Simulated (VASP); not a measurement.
# TbAgS2 (P-4m2) in VASP: notebook, part 2 of 2

VASP 6.6.1. Earlier steps stand in the parts before.

**3. Single point, PBE**

This run uses another cell than the first one, of 27.02 Å³/atom.

Contents of INCAR:

```
  ALGO = Normal
  EDIFF = 1E-6
  ENCUT = 500
  GGA = PE
  GGA_COMPAT = False
  ISIF = 2
  ISMEAR = 0
  LASPH = True
  LCHARG = False
  LMAXMIX = 6
  LREAL = False
  LWAVE = False
  NBANDS = 24
  NELM = 200
  PREC = Accurate
  SIGMA = 0.1
```

Contents of KPOINTS:

```
k-points
0
Gamma
  4 4 4
```

Contents of POSCAR:

```
TbAgS2
1.0
    4.4017435134      0.0000000000      0.0000000000
    0.0000000000      4.4017435134      0.0000000000
    0.0000000000      0.0000000000      5.5781311215
Tb Ag S
1 1 2
Direct
    0.5000000000      0.5000000000      0.0000000000
    0.0000000000      0.0000000000      0.5000000000
    0.5000000000      0.0000000000      0.7438303593
    0.0000000000      0.5000000000      0.2561696407
```

Potentials or basis: VASP PAW PBE potentials, release 64 (Tb_3, Ag, S), 4f in core.

Launch:

```sh
$ cat potpaw_PBE.64/Tb_3/POTCAR potpaw_PBE.64/Ag/POTCAR potpaw_PBE.64/S/POTCAR > POTCAR
$ mpirun -np 1 vasp_std > vasp.out
```

OUTCAR:

```text
EDIFF = 1E-6
   ENCUT = 500
   GGA = PE
   ISIF = 2
   ISMEAR = 0
   LASPH = True
   LREAL = False
   NELM = 200
   PREC = Accurate

 ion  position               nearest neighbor table
   1  0.500  0.500  0.000-   3 2.62   4 2.62   3 2.62   4 2.62
   2  0.000  0.000  0.500-   3 2.59   4 2.59   4 2.59   3 2.59
   3  0.500  0.000  0.744-   2 2.59   2 2.59   1 2.62   1 2.62
   4  0.000  0.500  0.256-   2 2.59   2 2.59   1 2.62   1 2.62

  LATTYP: Found a simple tetragonal cell.
 ALAT       =     4.4017435134
 C/A-ratio  =     1.2672549194

  Lattice vectors:

 A1 = (   4.4017435134,   0.0000000000,   0.0000000000)
 A2 = (   0.0000000000,   4.4017435134,   0.0000000000)
 A3 = (   0.0000000000,   0.0000000000,   5.5781311215)

Analysis of symmetry for initial positions (statically):
=====================================================================
 Subroutine PRICEL returns:
 Original cell was already a primitive cell.

 Routine SETGRP: Setting up the symmetry group for a
 simple tetragonal supercell.

 Subroutine GETGRP returns: Found  8 space group operations
 (whereof  8 operations were pure point group operations)
 out of a pool of 16 trial point group operations.

The static configuration has the point symmetry D_2d.

Analysis of symmetry for dynamics (positions and initial velocities):
=====================================================================
 Subroutine PRICEL returns:
 Original cell was already a primitive cell.

 Routine SETGRP: Setting up the symmetry group for a
 simple tetragonal supercell.

 Subroutine GETGRP returns: Found  8 space group operations
 (whereof  8 operations were pure point group operations)
 out of a pool of 16 trial point group operations.

The dynamic configuration has the point symmetry D_2d.

 Subroutine INISYM returns: Found  8 space group operations
 (whereof  8 operations are pure point group operations),
 and found     1 'primitive' translations

----------------------------------------------------------------------------------------

                                     Primitive cell

  volume of cell :     108.0782

  direct lattice vectors                    reciprocal lattice vectors
     4.401743513  0.000000000  0.000000000     0.227182705  0.000000000  0.000000000
     0.000000000  4.401743513  0.000000000     0.000000000  0.227182705  0.000000000
     0.000000000  0.000000000  5.578131122     0.000000000  0.000000000  0.179271512

  length of vectors
     4.401743513  4.401743513  5.578131122     0.227182705  0.227182705  0.179271512

  position of ions in fractional coordinates (direct lattice)
     0.500000000  0.500000000  0.000000000
     0.000000000  0.000000000  0.500000000
     0.500000000  0.000000000  0.743830359
     0.000000000  0.500000000  0.256169641

  ion indices of the primitive-cell ions
   primitive index   ion index
                 1           1
                 2           2
                 3           3
                 4           4

----------------------------------------------------------------------------------------

 KPOINTS: k-points

Automatic generation of k-mesh.
 Grid dimensions read from file:
 generate k-points for:    4    4    4

 Generating k-lattice:

  Cartesian coordinates                     Fractional coordinates (reciprocal lattice)
     0.056795676  0.000000000  0.000000000     0.250000000  0.000000000  0.000000000
     0.000000000  0.056795676  0.000000000     0.000000000  0.250000000  0.000000000
     0.000000000  0.000000000  0.044817878     0.000000000  0.000000000  0.250000000

  Length of vectors
     0.056795676  0.056795676  0.044817878

  Shift w.r.t. Gamma in fractional coordinates (k-lattice)
     0.000000000  0.000000000  0.000000000

 Subroutine IBZKPT returns following result:
 ===========================================

 Found     18 irreducible k-points:

 Following reciprocal coordinates:
            Coordinates               Weight
  0.000000  0.000000  0.000000      1.000000
  0.250000  0.000000  0.000000      4.000000
  0.500000  0.000000  0.000000      2.000000
  0.250000  0.250000  0.000000      4.000000
  0.500000  0.250000  0.000000      4.000000
  0.500000  0.500000  0.000000      1.000000
[... 10 lines left out ...]
  0.500000  0.250000  0.500000      4.000000
  0.500000  0.500000  0.500000      1.000000
   k-points           NKPTS =     18   k-points in BZ     NKDIM =     18   number of bands    NBANDS=     24
   number of dos      NEDOS =    301   number of ions     NIONS =      4
   total plane-waves  NPLWV =  43008
   dimension x,y,z NGX =    32 NGY =   32 NGZ =   42
   dimension x,y,z NGXF=    64 NGYF=   64 NGZF=   84
   ions per type =               1   1   2
   NGX,Y,Z   is equivalent  to a cutoff of  12.09, 12.09, 12.52 a.u.
   NGXF,Y,Z  is equivalent  to a cutoff of  24.17, 24.17, 25.03 a.u.
 SYSTEM =  unknown system
   PREC   = accura    normal or accurate (medium, high low for compatibility)
   ISTART =      0    job   : 0-new  1-cont  2-samecut
   ICHARG =      2    charge: 1-file 2-atom 10-const
   ISPIN  =      1    spin polarized calculation?
   LNONCOLLINEAR =      F non collinear calculations
   LSORBIT =      F    spin-orbit coupling
   LASPH  =      T    aspherical Exc in radial PAW
   ENCUT  =  500.0 eV  36.75 Ry    6.06 a.u.   8.03  8.03 10.17*2*pi/ulx,y,z
   NELM   =    200;   NELMIN=  2; NELMDL= -5     # of ELM steps
   EDIFF  = 0.1E-05   stopping-criterion for ELM
   LREAL  =      F    real-space projection
   EDIFFG = 0.1E-04   stopping-criterion for IOM
   NSW    =      0    number of steps for IOM
   IBRION =     -1    ionic relax: 0-MD 1-quasi-New 2-CG
   NFREE  =      0    steps in history (QN), initial steepest desc. (CG)
   ISIF   =      2    stress and relaxation
   ISYM   =      2    0-nonsym 1-usesym 2-fastsym
   POTIM  = 0.5000    time-step for ionic-motion
   TEBEG  =    0.0;   TEEND  =   0.0 temperature during run
   PSTRESS=    0.0 pullay stress
   NELECT =      32.0000    total number of electrons
   NUPDOWN=      -1.0000    fix difference up-down
   EMIN   =  10.00;   EMAX   =-10.00  energy-range for DOS
   EFERMI =   0.00;   METHOD = LEGACY
   ISMEAR =     0;   SIGMA  =   0.10  broadening in eV -4-tet -1-fermi 0-gaus
   EFERMI_NEDOS =   21; number of points for ismear=-14 and -15
   IALGO  =     38    algorithm
   IMIX   =      4    mixing-type and parameters
     AMIX     =   0.40;   BMIX     =  1.00
     AMIX_MAG =   1.60;   BMIX_MAG =  1.00
  volume/ion in A,a.u.               =      27.02       182.34
  Fermi-wavevector in a.u.,A,eV,Ry     =   1.091136  2.061947 16.198785  1.190577
  Thomas-Fermi vector in A             =   2.227375
   LORBIT       =      0    0 simple, 1 ext, 2 COOP (PROOUT), +10 PAW based schemes
   GGA     = PE    functional components
   LHFCALC =     F    Hartree Fock is set to
   AEXX    =    0.0000 exact exchange contribution
   IVDW    =     0    specifies the selected vdW correction
   LEPSILON=     F    determine dielectric tensor
   LRPA    =     F    only Hartree local field effects (RPA)
 non-spin polarized calculation
 Gauss-broadening in eV      SIGMA  =   0.10
  energy-cutoff  :      500.00
  volume of cell :      108.08
 maximum number of plane-waves:      2784
   NGX = 17   NGY = 17   NGZ = 21

 number of electron      31.9999998 magnetization

 Free energy of the ion-electron system (eV)
  ---------------------------------------------------
  ext. energy  EPLUGINS =         0.00000000
  ---------------------------------------------------
  free energy    TOTEN  =       -20.24742328 eV

  energy without entropy =      -20.24742328  energy(sigma->0) =      -20.24742328

 E-fermi :   2.9787     XC(G=0):  -8.9327

 val. band max:        2.5143711903   @ k =   0.0000   0.0000   0.5000
 cond. band min:       4.2211092255   @ k =   0.0000   0.0000   0.0000
 fundamental gap:      1.7067380352
 Fermi energy:         2.9786525535

 k-point     1 :       0.0000    0.0000    0.0000
  band No.  band energies     occupation
      1     -19.6474      2.00000
      2     -19.5206      2.00000
      3     -19.5206      2.00000
      4      -9.5122      2.00000
      5      -8.8682      2.00000
      6      -1.3805      2.00000
[... 475 lines left out ...]
     23       9.8639      0.00000
     24       9.8639      0.00000

------------------------ aborting loop because EDIFF is reached ----------------------------------------

  FORCE on cell =-STRESS in cart. coord.  units (eV):
  Direction    XX          YY          ZZ          XY          YZ          ZX
  --------------------------------------------------------------------------------------
  -------------------------------------------------------------------------------------
  Total        0.0776925      0.0776925      0.0214253      0.0000000      0.0000000      0.0000000
  in kB        1.1517318      1.1517318      0.3176139      0.0000000      0.0000000      0.0000000
  external PRESSURE =       0.8736925 kB  Pullay stress =       0.0000000 kB

 VOLUME and BASIS-vectors are now :
 -----------------------------------------------------------------------------
  energy-cutoff  :      500.00
  volume of cell :      108.08
      direct lattice vectors                 reciprocal lattice vectors
     4.401743513  0.000000000  0.000000000     0.227182705  0.000000000  0.000000000
     0.000000000  4.401743513  0.000000000     0.000000000  0.227182705  0.000000000
     0.000000000  0.000000000  5.578131122     0.000000000  0.000000000  0.179271512

 POSITION                                       TOTAL-FORCE (eV/Angst)
 -----------------------------------------------------------------------------------
      2.20087      2.20087      0.00000         0.000000      0.000000      0.000000
      0.00000      0.00000      2.78907        -0.000000      0.000000      0.000000
      2.20087      0.00000      4.14918         0.000000      0.000000     -0.023547
      0.00000      2.20087      1.42895         0.000000      0.000000      0.023547
 -----------------------------------------------------------------------------------
    total drift:                                0.000000     -0.000000     -0.000000

  FREE ENERGIE OF THE ION-ELECTRON SYSTEM (eV)
  ---------------------------------------------------
  free  energy   TOTEN  =       -20.2474232836 eV

  energy  without entropy=      -20.2474232836  energy(sigma->0) =      -20.24742328
```

stdout:

```text
POSCAR found type information on POSCAR TbAgS
 POSCAR found :  3 types and       4 ions
 scaLAPACK will be used
 LDA part: xc-table for (Slater+PW92), standard interpolation
 POSCAR, INCAR and KPOINTS ok, starting setup
 FFT: planning ... GRIDC
 FFT: planning ... GRID_SOFT
 FFT: planning ... GRID
 WAVECAR not read
 entering main loop
```

Run time: 68 s. Hardware: 1 thread of Intel Xeon 8259CL, shared host; peak memory 0.23 GiB.

Results:

- Free energy: -20.2474 eV
- Pressure: 0.1 GPa
- Largest force: 0.024 eV/Å
- Band gap on the k mesh: 1.71 eV (least direct gap 2.10 eV)

Forces on the atoms (eV/Å):
```
Tb   0.000  0.000  0.000
Ag   0.000  0.000  0.000
S    0.000  0.000 -0.024
S    0.000  0.000  0.024
```

Levels at points of the mesh, in eV from the valence-band top:
```csv
k point,band 14,band 15,band 16,band 17,band 18,band 19
"(0.00, 0.00, 0.00)",-0.83,-0.39,-0.39,1.71,3.01,3.18
"(0.50, 0.00, 0.00)",-1.47,-0.72,-0.50,3.19,3.67,3.79
"(0.50, 0.50, 0.00)",-1.53,-1.53,-0.85,2.30,2.30,2.81
"(0.00, 0.00, 0.50)",-0.89,0.00,0.00,3.10,3.54,4.10
"(0.50, 0.00, 0.50)",-1.48,-0.43,-0.16,3.19,3.26,3.39
"(0.50, 0.50, 0.50)",-1.70,-1.70,-1.28,2.79,2.79,3.87
```

Caveat: spin-orbit coupling is left out, which moves the levels of the heavy elements; the 4f electrons are frozen in the core, so they carry no moment and show no levels. A k mesh can miss the band edges.

**4. Relaxation of cell and atoms, PBE**

Contents of INCAR:

```
PREC = Accurate
ENCUT = 500
EDIFF = 1E-7
ISMEAR = 0
SIGMA = 0.1
LREAL = F
LASPH = T
NELM = 200
ALGO = Normal
ISIF = 3
LWAVE = F
LCHARG = F
GGA = PE
IBRION = 2
NSW = 90
EDIFFG = -0.04
GGA_COMPAT = F
NELMIN = 4
LMAXMIX = 6
```

Contents of KPOINTS:

```
Automatic mesh
0
Gamma
  4 4 4
```

Contents of POSCAR:

```
TbAgS2
1.0
    4.1186919100      0.0000000000      0.0000000000
    0.0000000000      4.1186919100      0.0000000000
    0.0000000000      0.0000000000      5.8169544100
Tb Ag S
1 1 2
Direct
    0.5000000000      0.5000000000      0.0000000000
    0.0000000000      0.0000000000      0.5000000000
    0.5000000000      0.0000000000      0.7621787800
    0.0000000000      0.5000000000      0.2378212200
```

Launch:

```sh
$ cat potpaw_PBE.64/Tb_3/POTCAR potpaw_PBE.64/Ag/POTCAR potpaw_PBE.64/S/POTCAR > POTCAR
$ mpirun -np 1 vasp_std > vasp.out
```

Run time: 7.6 min. Hardware: 1 thread of Intel Xeon 8259CL, shared host; peak memory 0.22 GiB.

It converged, with:

* Free energy: -20.2454 eV
* Relaxed volume: 27.09 Å³/atom
* Relaxed cell: a = 4.405 Å, b = 4.405 Å, c = 5.583 Å, α = 90.00°, β = 90.00°, γ = 90.00°
* Space group after relaxing (to 0.1 Å): P-4m2 (No. 115)
* Energy gained by relaxing: 112.6 meV/atom
* Ionic steps: 11
* Pressure after relaxing: -0.1 GPa
* Largest force after relaxing: 0.011 eV/Å
* Band gap on the k mesh: 1.70 eV (least direct gap 2.09 eV)

Forces on the atoms (eV/Å):
```
Tb   0.000  0.000  0.000
Ag   0.000  0.000  0.000
S    0.000  0.000 -0.011
S    0.000  0.000  0.011
```

Step by step:
```
step  energy change (eV)  largest force (eV/Å)  pressure (GPa)  volume (Å³)
   1              0.0000                1.5883            9.05        98.68
   2             -0.2857                0.2577           -3.99       119.94
   3             -0.4041                0.2908           -0.43       111.62
   4             -0.4041                0.3117           -0.29       111.36
   5             -0.4168                0.2360           -0.16       110.61
   6             -0.4370                0.0029            0.32       108.38
   7             -0.4376                0.0502            0.45       107.89
   8             -0.4424                0.1359           -0.40       109.25
   9             -0.4424                0.1317           -0.36       109.18
  10             -0.4475                0.0708           -0.23       108.86
  11             -0.4505                0.0106           -0.06       108.36
```

Final structure:
```
Tb Ag S
1.0
     4.40542    0.00000    0.00000
     0.00000    4.40542    0.00000
     0.00000    0.00000    5.58308
Tb Ag S
1 1 2
Cartesian
  2.2027 2.2027 0.0000
  0.0000 4.4054 2.7915
  2.2027 4.4054 4.1526
  0.0000 2.2027 1.4305
```

Levels at points of the mesh, in eV from the valence-band top:
```
           k point  band 14  band 15  band 16  band 17  band 18  band 19
(0.00, 0.00, 0.00)    -0.83    -0.39    -0.39     1.70     3.00     3.18
(0.50, 0.00, 0.00)    -1.46    -0.72    -0.49     3.19     3.67     3.79
(0.50, 0.50, 0.00)    -1.53    -1.53    -0.85     2.30     2.30     2.81
(0.00, 0.00, 0.50)    -0.89     0.00     0.00     3.10     3.53     4.09
(0.50, 0.00, 0.50)    -1.48    -0.43    -0.16     3.19     3.26     3.39
(0.50, 0.50, 0.50)    -1.69    -1.69    -1.27     2.78     2.78     3.87
```

Caveat: spin-orbit coupling is left out, which moves the levels of the heavy elements; the 4f electrons are frozen in the core, so they carry no moment and show no levels.

**5. Overview**

| task | cell | gap on the mesh (eV) | pressure (GPa) | largest force (eV/Å) |
| --- | --- | --- | --- | --- |
| single point | a = 4.119, b = 4.119, c = 5.817 Å, 4 atoms, atomic positions A | 1.73 | 9.1 | 1.59 |
| single point | a = 4.402, b = 4.402, c = 5.578 Å, 4 atoms, atomic positions B | 1.71 | 0.1 | 0.02 |
| relaxation of cell and atoms | relaxed from a = 4.119, b = 4.119, c = 5.817 Å, 4 atoms, atomic positions A | 1.70 | -0.1 | 0.01 |

Alike in all rows: level PBE; potentials or basis VASP PAW PBE potentials, release 64 (Tb_3, Ag, S), 4f in core; no spin polarisation; k mesh 4 × 4 × 4; cutoff (eV) 500; smearing gaussian 0.1 eV.

Caveats: spin-orbit coupling is left out, which moves the levels of the heavy elements; the 4f electrons are frozen in the core, so they carry no moment and show no levels; the cell stands under pressure (at least some runs); forces of over 1 eV/Å act on the atoms, so gaps and moduli don't describe the material at rest (at least some runs).

Absolute energies hang on the potentials; compare differences alone.
